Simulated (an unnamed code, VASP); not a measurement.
**BaF2 (Frankdicksonite): VASP beside the unnamed code**

Wanted: the spread between two codes on one cell, functional and k mesh.

Method: plane waves, with VASP 6.6.1 beside it; elastic constants at LDA, in the unnamed code.

### 1. Starting point

It takes space group Fm-3m (No. 225, cubic). The conventional cell has a = 6.090 Å, b = 6.090 Å, c = 6.090 Å, α = 90.00°, β = 90.00°, γ = 90.00°. Ba has 8 F at 2.64 Å nearest. Nearest to F lie 4 Ba at 2.64 Å. Farther neighbours and most contacts between anions are not listed.

Structure file:

```xyz
3
Lattice="0.0000 3.0450 3.0450 3.0450 0.0000 3.0450 3.0450 3.0450 0.0000" Properties=species:S:1:pos:R:3 pbc="T T T"
Ba    0.0000    0.0000    0.0000
F     4.5674    4.5674    4.5674
F     1.5225    1.5225    1.5225
```

### 2. VASP: elastic constants, LDA

Elastic constants are differences of stresses under small strains, so they test the stress and the mesh.

Lines of VASP's logs that name or quote its potential files are left out.

INCAR

```
SYSTEM = BaF2
PREC = Accurate
ENCUT = 800
EDIFF = 1E-08
NELM = 100
ISMEAR = 0
SIGMA = 0.03
LREAL = .FALSE.
ALGO = Normal
GGA = CA
NBANDS = 18
LORBIT = 11
LWAVE = .FALSE.
LCHARG = .FALSE.
KPAR = 4
IBRION = 6
NFREE = 2
POTIM = 0.015
ISIF = 3
NSW = 1
```

POSCAR

```
BaF2
1.0
    0.0000000000      3.0449582385      3.0449582385
    3.0449582385      0.0000000000      3.0449582385
    3.0449582385      3.0449582385      0.0000000000
Ba F
1 2
Direct
    0.0000000000      0.0000000000      0.0000000000
    0.7500000000      0.7500000000      0.7500000000
    0.2500000000      0.2500000000      0.2500000000
```

KPOINTS

```
Automatic mesh
0
Gamma
8 8 8
0 0 0
```

The projector-augmented-wave data sets are Ba_sv and F (LDA family, release 64).

Command:

```sh
$ mpirun -np 4 vasp_std
```

Numbers of over 12 decimals in the logs are rounded to 6 here.

The program printed:

```text
[banner, memory and clock lines left out]
running    4 mpi-ranks, on    1 nodes
 distrk:  each k-point on    1 cores,    4 groups
 distr:  one band on    1 cores,    1 groups

 POSCAR found type information on POSCAR BaF
 POSCAR found :  2 types and       3 ions
 LDA part: xc-table for (Slater(with rela. corr.)+CA(PZ))
 , standard interpolation
 POSCAR, INCAR and KPOINTS ok, starting setup
 FFT: planning ... GRIDC
 FFT: planning ... GRID_SOFT
 FFT: planning ... GRID
 WAVECAR not read
 entering main loop
       N       E                     dE             d eps       ncg     rms          rms(c)
DAV:   1     0.184981070845E+03    0.18498E+03   -0.17000E+04  1044   0.178E+03
DAV:   2    -0.110432954280E+02   -0.19602E+03   -0.18896E+03  1316   0.320E+02
DAV:   3    -0.201378297848E+02   -0.90945E+01   -0.90662E+01  1298   0.697E+01
DAV:   4    -0.203416024999E+02   -0.20377E+00   -0.20369E+00  1390   0.929E+00
DAV:   5    -0.203481801494E+02   -0.65776E-02   -0.65774E-02  1264   0.117E+00    0.858E+00
DAV:   6    -0.187207636165E+02    0.16274E+01   -0.72600E+00  1074   0.217E+01    0.475E+00
DAV:   7    -0.186682602182E+02    0.52503E-01   -0.30275E-01  1122   0.431E+00    0.238E+00
DAV:   8    -0.186355801437E+02    0.32680E-01   -0.53158E-02  1174   0.231E+00    0.305E-01
DAV:   9    -0.186364831262E+02   -0.90298E-03   -0.89948E-03  1406   0.592E-01    0.123E-01
DAV:  10    -0.186373539566E+02   -0.87083E-03   -0.15093E-03  1082   0.283E-01    0.473E-02
DAV:  11    -0.186373099432E+02    0.44013E-04   -0.26364E-04  1224   0.121E-01    0.183E-02
DAV:  12    -0.186373165290E+02   -0.65859E-05   -0.41458E-05  1132   0.452E-02    0.113E-02
DAV:  13    -0.186373130245E+02    0.35045E-05   -0.15234E-05  1296   0.262E-02    0.188E-03
DAV:  14    -0.186373130317E+02   -0.71736E-08   -0.33332E-07  1240   0.490E-03    0.121E-03
DAV:  15    -0.186373130268E+02    0.48544E-08   -0.34648E-08  1134   0.138E-03
   1 F= -.18637313E+02 E0= -.18637313E+02  d E =-.158196E-15
[... from here on, the cycles between the ionic steps are left out ...]
   2 F= -.18633376E+02 E0= -.18633376E+02  d E =-.174581E-21
   3 F= -.18632825E+02 E0= -.18632825E+02  d E =-.253754E-12
   9 F= -.18635486E+02 E0= -.18635486E+02  d E =-.141603E-14
  10 F= -.18635486E+02 E0= -.18635486E+02  d E =-.162381E-14
  11 F= -.18635486E+02 E0= -.18635486E+02  d E =-.109223E-14
  12 F= -.18635485E+02 E0= -.18635485E+02  d E =-.164872E-14
  13 F= -.18635486E+02 E0= -.18635486E+02  d E =-.166232E-14
  14 F= -.18636792E+02 E0= -.18636792E+02  d E =-.327071E-14
  15 F= -.18636792E+02 E0= -.18636792E+02  d E =-.323857E-14
  16 F= -.18636913E+02 E0= -.18636913E+02  d E =-.316176E-14
 Finite differences progress:
  Degree of freedom:   8/  8
  Displacement:        1/  2
  Total:              15/ 16
 bond charge predicted
       N       E                     dE             d eps       ncg     rms          rms(c)
DAV:   1    -0.186337523242E+02    0.31606E-02   -0.43769E+00  3434   0.160E+01    0.149E-01
DAV:   2    -0.186372853218E+02   -0.35330E-02   -0.41701E-02  3740   0.154E+00    0.873E-02
DAV:   3    -0.186369800079E+02    0.30531E-03   -0.69144E-04  4914   0.231E-01    0.380E-02
DAV:   4    -0.186369111255E+02    0.68882E-04   -0.25947E-04  4092   0.152E-01    0.123E-02
DAV:   5    -0.186369133568E+02   -0.22314E-05   -0.35580E-05  3682   0.468E-02    0.825E-03
DAV:   6    -0.186369131574E+02    0.19945E-06   -0.13233E-06  4680   0.115E-02    0.429E-03
DAV:   7    -0.186369129082E+02    0.24915E-06   -0.99749E-07  3960   0.109E-02    0.935E-04
DAV:   8    -0.186369129230E+02   -0.14738E-07   -0.21067E-07  3652   0.410E-03    0.680E-04
DAV:   9    -0.186369129229E+02    0.70031E-10   -0.90102E-09  2038   0.823E-04
  17 F= -.18636913E+02 E0= -.18636913E+02  d E =-.311958E-14
 Finite differences progress:
  Degree of freedom:   8/  8
  Displacement:        2/  2
  Total:              16/ 16
```

From OUTCAR (step 2):

```text
ion  position               nearest neighbor table
   1  0.000  0.000  0.000-   2 2.64   3 2.64   2 2.64   2 2.64   2 2.64   3 2.64   3 2.64   3 2.64

  LATTYP: Found a face centered cubic cell.
 ALAT       =     6.0899164770

 Subroutine GETGRP returns: Found 48 space group operations
 (whereof 48 operations were pure point group operations)

The static configuration has the point symmetry O_h .

 Found     29 irreducible k-points:

   k-points           NKPTS =     29   k-points in BZ     NKDIM =     29   number of bands    NBANDS=     18

   dimension x,y,z NGX =    40 NGY =   40 NGZ =   40
   dimension x,y,z NGXF=    80 NGYF=   80 NGZF=   80

   ENCUT  =  800.0 eV  58.80 Ry    7.67 a.u.   9.93  9.93  9.93*2*pi/ulx,y,z

   NELECT =      24.0000    total number of electrons

 k-points in reciprocal lattice and weights: Automatic mesh
   0.00000000  0.00000000  0.00000000       0.002
   0.12500000  0.00000000  0.00000000       0.016
   0.25000000  0.00000000  0.00000000       0.016
   0.37500000  0.00000000  0.00000000       0.016
   0.50000000  0.00000000  0.00000000       0.008
   0.12500000  0.12500000  0.00000000       0.012
   0.25000000  0.12500000  0.00000000       0.047
   0.37500000  0.12500000  0.00000000       0.047
   0.50000000  0.12500000  0.00000000       0.047
[...]
-0.37500000  0.50000000  0.12500000       0.023
  -0.25000000  0.50000000  0.25000000       0.012

 average (electrostatic) potential at core
       1 -35.9566       2 -77.3720       3 -77.3717

 E-fermi :  -2.0754

 k-point     1 :       0.0000    0.0000    0.0000
  band No.  band energies     occupation
    ...
      8      -3.9657      2.00000
      9      -3.9587      2.00000
     10      -2.3630      2.00000
     11      -2.3520      2.00000
     12      -2.3412      2.00000
     13       4.3786      0.00000
     14       7.0280      0.00000
     15       7.0280      0.00000
     16       9.4947      0.00000
     17       9.5187      0.00000
    ...

 k-point     2 :       0.1250    0.0000    0.0000
  band No.  band energies     occupation
    ...
      8      -3.8883      2.00000
      9      -3.7638      2.00000
     10      -2.4830      2.00000
     11      -2.3757      2.00000
     12      -2.3620      2.00000
     13       4.7541      0.00000
     14       7.0145      0.00000
     15       7.0205      0.00000
     16       9.3019      0.00000
     17       9.5244      0.00000
    ...

 k-point     3 :       0.2500    0.0000    0.0000
  band No.  band energies     occupation
    ...
      8      -3.7205      2.00000
      9      -3.2922      2.00000
     10      -2.7287      2.00000
     11      -2.4085      2.00000
     12      -2.3971      2.00000
     13       5.6053      0.00000
     14       6.9997      0.00000
     15       7.0185      0.00000
     16       8.8258      0.00000
     17       9.5767      0.00000
    ...

  Total        0.0164391      0.0165932      0.0165932      0.0000000     -0.0562906      0.0000000
  in kB        0.4664601      0.4708323      0.4708323      0.0000000     -1.5972475      0.0000000
  external PRESSURE =       0.4693749 kB  Pullay stress =       0.0000000 kB

  energy-cutoff  :      800.00
  volume of cell :       56.46
      direct lattice vectors                 reciprocal lattice vectors
     0.000000000  3.044958239  3.044958239    -0.164205865  0.164205865  0.164205865
     3.044958239  0.000000000  3.044958239     0.164205865 -0.164205865  0.164205865
     3.044958239  3.044958239  0.000000000     0.164205865  0.164205865 -0.164205865

 POSITION                                       TOTAL-FORCE (eV/Angst)
 -----------------------------------------------------------------------------------
      0.00000      0.00000      0.00000        -0.034826      0.000000      0.000000
      4.55244      4.56744      4.56744         0.053242     -0.000000     -0.000000
      1.52248      1.52248      1.52248        -0.018416      0.000000      0.000000
 -----------------------------------------------------------------------------------
    total drift:                                0.000298     -0.000000     -0.000000

  FREE ENERGIE OF THE ION-ELECTRON SYSTEM (eV)
  ---------------------------------------------------
  free  energy   TOTEN  =       -18.6369129229 eV

  energy  without entropy=      -18.6369129229  energy(sigma->0) =      -18.63691292

  SYMMETRIZED ELASTIC MODULI (kBar)
 Direction    XX          YY          ZZ          XY          YZ          ZX
 --------------------------------------------------------------------------------
 XX        1060.8461    547.9210    547.9210     -0.0000      0.0000     -0.0000
 YY         547.9210   1060.8461    547.9210     -0.0000     -0.0000      0.0000
 ZZ         547.9210    547.9210   1060.8461      0.0000     -0.0000      0.0000
 XY          -0.0000     -0.0000      0.0000    463.8588     -0.0000      0.0000
 YZ           0.0000     -0.0000     -0.0000     -0.0000    463.8588      0.0000
 ZX          -0.0000      0.0000      0.0000      0.0000      0.0000    463.8588
 --------------------------------------------------------------------------------

 Eigenvectors and eigenvalues of the dynamical matrix
 ----------------------------------------------------

   1 f  =    7.838501 THz    49.250754 2PiTHz  261.464246 cm-1    32.417420 meV
             X         Y         Z           dx          dy          dz
      0.000000  0.000000  0.000000     0.000000    0.000000    0.000000
      4.567437  4.567437  4.567437    -0.000000   -0.000000    0.707107
      1.522479  1.522479  1.522479    -0.000000    0.000000   -0.707107

   2 f  =    7.838501 THz    49.250754 2PiTHz  261.464246 cm-1    32.417420 meV
             X         Y         Z           dx          dy          dz
      0.000000  0.000000  0.000000    -0.000000   -0.000000    0.000000
      4.567437  4.567437  4.567437    -0.648463    0.281950   -0.000000
      1.522479  1.522479  1.522479     0.648463   -0.281950   -0.000000

   3 f  =    7.838501 THz    49.250754 2PiTHz  261.464246 cm-1    32.417420 meV
             X         Y         Z           dx          dy          dz
      0.000000  0.000000  0.000000     0.000000   -0.000000   -0.000000
      4.567437  4.567437  4.567437     0.281950    0.648463    0.000000
      1.522479  1.522479  1.522479    -0.281950   -0.648463   -0.000000

   4 f  =    6.172665 THz    38.783995 2PiTHz  205.897927 cm-1    25.528078 meV
             X         Y         Z           dx          dy          dz
      0.000000  0.000000  0.000000     0.445079    0.083431   -0.105910
      4.567437  4.567437  4.567437    -0.599106   -0.112303    0.142561
      1.522479  1.522479  1.522479    -0.599106   -0.112303    0.142561

   5 f  =    6.172665 THz    38.783995 2PiTHz  205.897927 cm-1    25.528078 meV
             X         Y         Z           dx          dy          dz
      0.000000  0.000000  0.000000     0.106281    0.007664    0.452679
      4.567437  4.567437  4.567437    -0.143062   -0.010316   -0.609336
      1.522479  1.522479  1.522479    -0.143062   -0.010316   -0.609336

   6 f  =    6.172665 THz    38.783995 2PiTHz  205.897927 cm-1    25.528078 meV
             X         Y         Z           dx          dy          dz
      0.000000  0.000000  0.000000    -0.082956    0.457442    0.011732
      4.567437  4.567437  4.567437     0.111665   -0.615748   -0.015793
      1.522479  1.522479  1.522479     0.111665   -0.615748   -0.015793

   7 f/i=    0.003351 THz     0.021055 2PiTHz    0.111777 cm-1     0.013859 meV
             X         Y         Z           dx          dy          dz
      0.000000  0.000000  0.000000     0.477344   -0.745567   -0.000000
      4.567437  4.567437  4.567437     0.177311   -0.276943   -0.000000
      1.522479  1.522479  1.522479     0.177311   -0.276943   -0.000000

   8 f/i=    0.003351 THz     0.021055 2PiTHz    0.111777 cm-1     0.013859 meV
             X         Y         Z           dx          dy          dz
      0.000000  0.000000  0.000000    -0.474869   -0.304031   -0.682490
      4.567437  4.567437  4.567437    -0.176391   -0.112933   -0.253513
      1.522479  1.522479  1.522479    -0.176391   -0.112933   -0.253513

   9 f/i=    0.003351 THz     0.021055 2PiTHz    0.111777 cm-1     0.013859 meV
             X         Y         Z           dx          dy          dz
      0.000000  0.000000  0.000000    -0.574778   -0.367998    0.563857
      4.567437  4.567437  4.567437    -0.213503   -0.136694    0.209446
      1.522479  1.522479  1.522479    -0.213503   -0.136694    0.209446

 ELASTIC MODULI CONTR FROM IONIC RELAXATION (kBar)
 Direction    XX          YY          ZZ          XY          YZ          ZX
 --------------------------------------------------------------------------------
 XX           0.0000      0.0000      0.0000      0.0000      0.0000      0.0000
 YY           0.0000      0.0000      0.0000      0.0000      0.0000      0.0000
 ZZ           0.0000      0.0000      0.0000      0.0000      0.0000      0.0000
 XY           0.0000      0.0000      0.0000   -167.5534     -0.0000      0.0000
 YZ           0.0000      0.0000      0.0000     -0.0000   -167.5534     -0.0000
 ZX           0.0000      0.0000      0.0000      0.0000     -0.0000   -167.5534
 --------------------------------------------------------------------------------

 TOTAL ELASTIC MODULI (kBar)
 Direction    XX          YY          ZZ          XY          YZ          ZX
 --------------------------------------------------------------------------------
 XX        1060.8461    547.9210    547.9210     -0.0000      0.0000     -0.0000
 YY         547.9210   1060.8461    547.9210     -0.0000     -0.0000      0.0000
 ZZ         547.9210    547.9210   1060.8461      0.0000     -0.0000      0.0000
 XY          -0.0000     -0.0000      0.0000    296.3054     -0.0000      0.0000
 YZ           0.0000     -0.0000     -0.0000     -0.0000    296.3054     -0.0000
 ZX          -0.0000      0.0000      0.0000      0.0000     -0.0000    296.3054
 --------------------------------------------------------------------------------

 total charge
# of ion       s       p       d       tot
------------------------------------------
    1        1.999   5.639   0.268   7.906
    2        1.722   4.349   0.000   6.071
    3        1.722   4.349   0.000   6.071
--------------------------------------------------
tot          5.444  14.336   0.268  20.048

[... 3 further parts left out ...]
```

CONTCAR:

```
BaF2
   1.00000000000000
     0.0000000000000000    3.0449582385000000    3.0449582385000000
     3.0449582385000000    0.0000000000000000    3.0449582385000000
     3.0449582385000000    3.0449582385000000    0.0000000000000000
  Ba              F
     1     2
Direct
     0.0000000000000000    0.0000000000000000    0.0000000000000000
     0.7524630879678975    0.7475369120321025    0.7475369120321025
     0.2500000000000000    0.2500000000000000    0.2500000000000000
```

Harder data sets than Ba_sv exist (the GW ones), and pressures, volumes and forces can shift noticeably with them.

[end of part 1 of 2]

[Lines on the potential files, build, host, timing and source positions are cut from VASP's logs without a mark.]

[Logs are printed without paths, hosts, clocks, repeated set-up lines and the standing remarks that a program may print on its own settings, such as how far it seeks lower states.]

[Hosts, paths, dates, database ids (printed as entryN), source tags and the programs' standing remarks are cut or masked in the printed files.]
